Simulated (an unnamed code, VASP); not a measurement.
# TaAlO4 (C2/m) in two plane-wave programs

One calculation is typed for both programs; each brings its own data sets. How far apart do they land? The cell is taken from a series of runs on this material, whose earlier steps may have relaxed, scaled, displaced or heated it; both programs get it as it stands.

Method: plane waves, with VASP 6.6.1 beside it; LDA, in the unnamed code.

### 1. Starting point

The cell holds 144 atoms: 24 Ta, 24 Al and 96 O. Its edges and angles: a = 11.250 Å, b = 12.622 Å, c = 12.806 Å, α = 106.9°, β = 90.0°, γ = 107.3°.

### 2. VASP: single point, LDA

With cell and atoms fixed, the geometry can't cause a difference; cores, projectors, grids and the points listed under the comparison can.

Lines of VASP's logs that name or quote its potential files are left out.

INCAR

```
SYSTEM = TaAlO4
PREC = Accurate
ENCUT = 520
EDIFF = 1E-06
NELM = 120
ISMEAR = -1
SIGMA = 0.01
LREAL = Auto
ALGO = Normal
GGA = PW92
NBANDS = 556
LASPH = .TRUE.
LORBIT = 11
LWAVE = .FALSE.
LCHARG = .FALSE.
ISIF = 2
GGA_COMPAT = .FALSE.
EFERMI = MIDGAP
```

POSCAR

```
TaAlO4
1.0
    0.0000000000    -11.2497219756      0.0000000000
  -12.0517728624      3.7499073252     -0.0020329923
    3.9027782187      0.0000000000    -12.1971294045
Ta Al O
24 24 96
Direct
    0.2980209542      0.3940628625      0.3840099074
    0.0353123792      0.1059371375      0.1159900926
    0.2980209542      0.3940628625      0.8840099074
    0.0353123792      0.1059371375      0.6159900926
    0.2980209542      0.8940628625      0.3840099074
    0.0353123792      0.6059371375      0.1159900926
    0.2980209542      0.8940628625      0.8840099074
    0.0353123792      0.6059371375      0.6159900926
    0.6313542875      0.3940628625      0.3840099074
    0.3686457125      0.1059371375      0.1159900926
    0.6313542875      0.3940628625      0.8840099074
    0.3686457125      0.1059371375      0.6159900926
    0.6313542875      0.8940628625      0.3840099074
    0.3686457125      0.6059371375      0.1159900926
    0.6313542875      0.8940628625      0.8840099074
    0.3686457125      0.6059371375      0.6159900926
    0.9646876208      0.3940628625      0.3840099074
    0.7019790458      0.1059371375      0.1159900926
    0.9646876208      0.3940628625      0.8840099074
    0.7019790458      0.1059371375      0.6159900926
    0.9646876208      0.8940628625      0.3840099074
    0.7019790458      0.6059371375      0.1159900926
    0.9646876208      0.8940628625      0.8840099074
    0.7019790458      0.6059371375      0.6159900926
    0.2663918285      0.2991754854      0.0895154761
    0.0669415049      0.2008245146      0.4104845239
    0.2663918285      0.2991754854      0.5895154761
    0.0669415049      0.2008245146      0.9104845239
    0.2663918285      0.7991754853      0.0895154761
    0.0669415049      0.7008245147      0.4104845239
[... 108 atom lines left out ...]
    0.9807266764      0.9421800292      0.5669898397
    0.6859399903      0.5578199708      0.9330101603
    0.7137861637      0.6413584912      0.7631543606
    0.9528805029      0.8586415088      0.7368456394
    0.7542090147      0.7626270440      0.5710823109
    0.9124576520      0.7373729560      0.9289176892
```

KPOINTS

```
Automatic mesh
0
Gamma
1 1 1
0 0 0
```

The projector-augmented-wave data sets are Ta_pv, Al and O (LDA family, release 64).

On the command line:

```sh
> export OMP_NUM_THREADS=3
> mpirun -np 1 vasp_gam
```

Numbers of over 12 decimals in the logs are rounded to 6 here.

The program printed:

```text
[banner, memory and clock lines left out]
running    1 mpi-ranks, on    1 nodes
[...]
Offloading initialized ...    1 GPUs detected
[...]
|                                                                             |
|               ----> ADVICE to this user running VASP <----                  |
|                                                                             |
|     You enforced a specific xc type in the INCAR file but a different       |
|     [... a line on the potential file left out ...]
|     I HOPE YOU KNOW WHAT YOU ARE DOING!                                     |
|                                                                             |

 LDA part: xc-table for (Slater(with rela. corr.)+PW92), standard interpolation
 POSCAR, INCAR and KPOINTS ok, starting setup
[...]
entering main loop
       N       E                     dE             d eps       ncg     rms          rms(c)
DAV:   1     0.116253780830E+05    0.11625E+05   -0.55410E+05  1112   0.172E+03
DAV:   2    -0.233091097617E+03   -0.11858E+05   -0.11294E+05  1472   0.483E+02
DAV:   3    -0.158848089248E+04   -0.13554E+04   -0.13416E+04  1228   0.174E+02
DAV:   4    -0.162800910290E+04   -0.39528E+02   -0.39321E+02  1312   0.303E+01
[...]
DAV:  15    -0.139307453249E+04    0.15445E-04   -0.77945E-05  1296   0.185E-02    0.132E-02
DAV:  16    -0.139307453859E+04   -0.61068E-05   -0.34822E-05  1280   0.959E-03    0.526E-03
DAV:  17    -0.139307453880E+04   -0.20899E-06   -0.25062E-06   776   0.289E-03
   1 F= -.13930745E+04 E0= -.13930745E+04  d E =0.000000E+00
```

From OUTCAR (step 2):

```text
  FREE ENERGIE OF THE ION-ELECTRON SYSTEM (eV)
  ---------------------------------------------------
  free  energy   TOTEN  =     -1393.0745388029 eV

  energy  without entropy=    -1393.0745388029  energy(sigma->0) =    -1393.07453880
```

The run ends at a pressure of 1.09 GPa, with forces up to 0.20 eV/Å.

### 3. The unnamed code: single point, LDA

The unnamed code runs on its default PAW (the set named soft_2) files.

The same cell, functional (in two slightly different forms), mesh and smearing now go to the unnamed code.

input.yaml

```yaml
crystal:
  lattice:
    - [0.0, -11.2497219756, 0.0]
    - [-12.0517728624, 3.7499073252, -0.0020329923]
    - [3.9027782187, 0.0, -12.1971294045]
  atoms:
    - { symbol: Ta, position: [0.2980209542, 0.3940628625, 0.3840099074] }
    - { symbol: Ta, position: [0.0353123792, 0.1059371375, 0.1159900926] }
    - { symbol: Al, position: [0.2663918285, 0.2991754854, 0.0895154761] }
    - { symbol: Al, position: [0.0669415049, 0.2008245146, 0.4104845239] }
    - { symbol: O, position: [0.119316348, 0.357949044, 0.3990185498] }
    - { symbol: O, position: [0.2140169853, 0.142050956, 0.1009814502] }
    - { symbol: O, position: [0.3140600097, 0.4421800292, 0.0669898397] }
    - { symbol: O, position: [0.0192733236, 0.0578199708, 0.4330101603] }
    - { symbol: O, position: [0.0471194971, 0.1413584912, 0.2631543606] }
    - { symbol: O, position: [0.2862138363, 0.3586415088, 0.2368456394] }
    - { symbol: O, position: [0.087542348, 0.262627044, 0.0710823108] }
    - { symbol: O, position: [0.2457909853, 0.237372956, 0.4289176892] }
    - { symbol: Ta, position: [0.2980209542, 0.3940628625, 0.8840099074] }
    - { symbol: Ta, position: [0.0353123792, 0.1059371375, 0.6159900926] }
    - { symbol: Al, position: [0.2663918285, 0.2991754854, 0.5895154761] }
    - { symbol: Al, position: [0.0669415049, 0.2008245146, 0.9104845239] }
    - { symbol: O, position: [0.119316348, 0.357949044, 0.8990185498] }
    - { symbol: O, position: [0.2140169853, 0.142050956, 0.6009814502] }
    - { symbol: O, position: [0.3140600097, 0.4421800292, 0.5669898397] }
    - { symbol: O, position: [0.0192733236, 0.0578199708, 0.9330101603] }
    - { symbol: O, position: [0.0471194971, 0.1413584912, 0.7631543606] }
    - { symbol: O, position: [0.2862138363, 0.3586415088, 0.7368456394] }
    - { symbol: O, position: [0.087542348, 0.262627044, 0.5710823109] }
    - { symbol: O, position: [0.2457909853, 0.237372956, 0.9289176892] }
    - { symbol: Ta, position: [0.2980209542, 0.8940628625, 0.3840099074] }
    - { symbol: Ta, position: [0.0353123792, 0.6059371375, 0.1159900926] }
    - { symbol: Al, position: [0.2663918285, 0.7991754853, 0.0895154761] }
    - { symbol: Al, position: [0.0669415049, 0.7008245147, 0.4104845239] }
    - { symbol: O, position: [0.119316348, 0.857949044, 0.3990185498] }
    - { symbol: O, position: [0.2140169853, 0.642050956, 0.1009814502] }
[... 108 atom lines left out ...]
    - { symbol: O, position: [0.9807266764, 0.9421800292, 0.5669898397] }
    - { symbol: O, position: [0.6859399903, 0.5578199708, 0.9330101603] }
    - { symbol: O, position: [0.7137861637, 0.6413584912, 0.7631543606] }
    - { symbol: O, position: [0.9528805029, 0.8586415088, 0.7368456394] }
    - { symbol: O, position: [0.7542090147, 0.762627044, 0.5710823109] }
    - { symbol: O, position: [0.912457652, 0.737372956, 0.9289176892] }
basis:
  ecutwfc: 420
  xc_grid: 2
hamiltonian:
  xc: lda
kpoints:
  mp_grid: { grid: [1, 1, 1] }
scf:
  occupations: { method: fermi_dirac, width: 0.01 }
  max_iter: 80
```

On the command line:

```sh
> dft run input.yaml --threads 4 --pin off --max-ram 15073MiB --backend cpu --events-out ev --progress --plain --runs-dir out
```

The program printed:

```text
Engine: dft, aarch64-unknown-linux-gnu
Pseudopotentials: kind: paw
Pseudopotential: Ta, paw, valence charge 13, recommended cutoff 420 eV (normal), Ta.paw
Pseudopotential: Al, paw, valence charge 3, recommended cutoff 420 eV (normal), Al.paw
Pseudopotential: O, paw, valence charge 6, recommended cutoff 420 eV (normal), O.paw
Functional definition: SPW92
  exchange = slater_x
  correlation = pw_c
Crystal: 144 atoms, lattice volume = 1653.765 Å³
Basis set: ecut = 420 eV, 32329 PW (Γ), exchange–correlation on 160×180×180 points (8 copies of the dense FFT grid, shifted against one another)
Bands: 624, of which v1, the nominal top of the filled ones, is band 480 counted from 1 (479 counted from 0)
Symmetry: 24 space group operations
Space group: C2/m (ITA 12), of the structure as read, at distance tolerance 1.2e-4 Å
k-points: 1
Non-local potential: Ta, projectors of the file, l = 0: 3, l = 1: 2, l = 2: 2, l = 3: 1
Non-local potential: Al, projectors of the file, l = 0: 2, l = 1: 2, l = 2: 1
Non-local potential: O, projectors of the file, l = 0: 2, l = 1: 2, l = 2: 1
PAW form: soft (Blöchl's): semilocal exchange-correlation on the pseudo side does not see the compensation charge
PAW frozen core: Ta, regenerated for the run's functional, and the local potential with it (the file was generated under x = pbe(κ = 0.804, μ = 0.219515), c = pbe(β = 0.066725))
PAW frozen core: Al, regenerated for the run's functional, and the local potential with it (the file was generated under x = pbe(κ = 0.804, μ = 0.219515), c = pbe(β = 0.066725))
PAW frozen core: O, regenerated for the run's functional, and the local potential with it (the file was generated under x = pbe(κ = 0.804, μ = 0.219515), c = pbe(β = 0.066725))
PAW one-centre angular grid: Ta, 590 points (default); XC on 64 Gauss nodes
PAW one-centre angular grid: Al, 110 points (default); XC on 64 Gauss nodes
PAW one-centre angular grid: O, 110 points (default); XC on 64 Gauss nodes
Initial density: superposition of atomic densities (neutral atoms: chi_scale 0, normalization atom), corrected by the library's trained network
Initial wavefunctions: pseudopotential atomic-orbital guess
Functional: x = slater, c = lda
SCF iter   1: F=—  HF=-298191.317473 eV  |F-HF|=—  |Δ(HF+E_count)|=         —  Δρ=1.87e-2  dr2=5.55e0  ethr=1.77e-3  ⟨swp⟩=7.0  Hψ=2646  notcnv=0  defer=6
preconditioner: auto → Resta (q_TF=auto, 2.492 Å⁻¹)  ε∞=4.7  [insulator: Δε(μ)=3.919 eV  Ē_g=13.068 eV  σ=0.010 eV  W_gap=1.00  n_scr=430 (ndim 8)  ℏωp=25.3 eV  f_vac=0.096  D(μ)=0.00/eV (n_scr^D=0)  ε∞_Penn≈4.7]
SCF iter   2: F=—  HF=-298190.043673 eV  |F-HF|=—  |Δ(HF+E_count)|=    1.27e0  Δρ=5.86e-3  dr2=3.27e-1  ethr=5.79e-4  ⟨swp⟩=2.0  Hψ=1006  notcnv=0  defer=139
SCF iter   3: F=—  HF=-298189.972710 eV  |F-HF|=—  |Δ(HF+E_count)|=   7.10e-2  Δρ=2.30e-3  dr2=5.18e-2  ethr=3.41e-5  ⟨swp⟩=2.0  Hψ=802  notcnv=0  defer=71
automatic band count: iteration 3 solves 556 bands in place of 624: the levels show a gap, and the empty bands left out lie too high to hold charge; the band table lists the bands solved (type scf.n_extra_bands for more)
SCF iter   4: F=—  HF=-298189.961882 eV  |F-HF|=—  |Δ(HF+E_count)|=   1.08e-2  Δρ=1.11e-3  dr2=1.76e-2  ethr=5.39e-6  ⟨swp⟩=2.0  Hψ=802  notcnv=0  defer=71
SCF iter   5: F=—  HF=-298189.958047 eV  |F-HF|=—  |Δ(HF+E_count)|=   3.83e-3  Δρ=1.83e-4  dr2=6.07e-4  ethr=1.83e-6  ⟨swp⟩=2.0  Hψ=805  notcnv=0  defer=71
SCF iter   6: F=—  HF=-298189.959145 eV  |F-HF|=—  |Δ(HF+E_count)|=   1.10e-3  Δρ=1.36e-4  dr2=2.78e-4  ethr=6.32e-8  ⟨swp⟩=2.0  Hψ=869  notcnv=0  defer=71
SCF iter   7: F=—  HF=-298189.959107 eV  |F-HF|=—  |Δ(HF+E_count)|=   3.78e-5  Δρ=3.14e-5  dr2=2.54e-5  ethr=2.89e-8  ⟨swp⟩=2.0  Hψ=851  notcnv=0  defer=71
SCF iter   8: F=—  HF=-298189.959112 eV  |F-HF|=—  |Δ(HF+E_count)|=   4.82e-6  Δρ=1.37e-5  dr2=3.56e-6  ethr=2.65e-9  ⟨swp⟩=2.0  Hψ=773  notcnv=0  defer=71
SCF iter   9: F=—  HF=-298189.959113 eV  |F-HF|=—  |Δ(HF+E_count)|=   8.23e-7  Δρ=9.24e-6  dr2=1.22e-6  ethr=1.04e-10  ⟨swp⟩=3.0  Hψ=1378  notcnv=0
SCF iter  10: F=-298189.959112 eV  HF=-298189.959112 eV  |F-HF|=2.11e-8  |Δ(HF+E_count)|=   4.17e-8  Δρ=2.73e-6  dr2=1.30e-7  ethr=1.04e-10  ⟨swp⟩=3.0  Hψ=1121  notcnv=0
SCF 1 converged in 10 iterations: F = -298189.959112 eV  dr2 = 1.30e-7
  greatest PAW one-centre occupation: 1.000 electrons in one spin orbital (limit 2), on the Ta atom at site 133 (counted from 0), in its partial waves of l = 0
SCF converged after 10 iterations
Free energy (F): -298189.959112 eV
Harris-Foulkes:  -298189.959112 eV  (|F-HF|=2.11e-8)
Internal energy: -298189.959112 eV  (E = F + TS)
E sigma→0 (E₀):  -298189.959112 eV
Fermi energy:    8.682607 eV
--- Per-component energies (eV) ---
  E_band       = -6327.491047
  E_kinetic    = 26270.681360
  E_local      = -65542.364941  (includes V_loc(G=0)·N_el)
  E_nonlocal   = 5541.259798
  E_hartree    = 24260.745788
  E_xc         = -13135.453608
  E_vxc        = -14586.579942  (∫ρ·V_xc dr)
  E_paw        = -220398.055603  (= ΣΔE_a)
  E_vpaw       = -6532.240520  (= ΣTr[D̂ρ^β])
  E_aug_tail   = 0.247070  (compensation charges beyond the density's cutoff)
  E_ewald      = -55203.874302
  E_core_change = 16.855326  (= ΣΔE_core)
  E_smearing   = -0.000000  (= −TS)
  E_closure    = 0.000000  (closes the sum)
  Σ components = -298189.959112   (vs F -298189.959112, Δ=0.00e0)
```

Wall time 30 s (4 threads of Arm Neoverse V1, shared host); peak memory 2.5 GiB.

In the SCF lines HF is the Harris–Foulkes energy and dr2 the Hartree energy of the density residual, in eV; the loop may stop once dr2 is under the threshold and the program's other checks hold. Hψ counts applications of the Hamiltonian.

### 4. Differences

Known differences besides the potentials themselves: the two LDA forms differ slightly; the data sets hold 960 valence electrons in the unnamed code (on its default PAW (the set named soft_2) files) and 912 in VASP; the cutoff is 420 eV in the unnamed code and 520 eV in VASP (PREC = Accurate, projectors in real space); VASP's log shows a relativistic correction to its local exchange, the unnamed code's none. Total energies have different zeros and are not compared.

Both answers:

```csv
quantity,unnamed code,VASP,difference
gap on the k mesh (eV),4.187,4.149,+0.038
```

A gap on the mesh is an upper bound, since the band edges may lie between its points; neither run holds spin-orbit coupling, which can move the band edges of a compound of Ta.

### 5. What came out

```yaml
difference_in_gap_on_the_k_mesh_single_point_lda: 0.038 eV
```

**Reading.** The difference in gap on the k mesh is 0.038 eV (single point, LDA), within the 0.08 eV picked in this series as the mark of a large difference. The data sets hold unlike numbers of valence electrons (960 in the unnamed code and 912 in VASP), so part of the differences may come from the potentials. How closely two codes agree says nothing of how well the functional describes the real material.

[Lines on the potential files, build, host, timing and source positions are cut from VASP's logs without a mark.]

[Logs are printed without paths, hosts, clocks, repeated set-up lines and the standing remarks that a program may print on its own settings, such as how far it seeks lower states.]

[Hosts, paths, dates, database ids (printed as entryN), source tags and the programs' standing remarks are cut or masked in the printed files.]

[VASP runs that did not converge can be left out without a line of their own.]
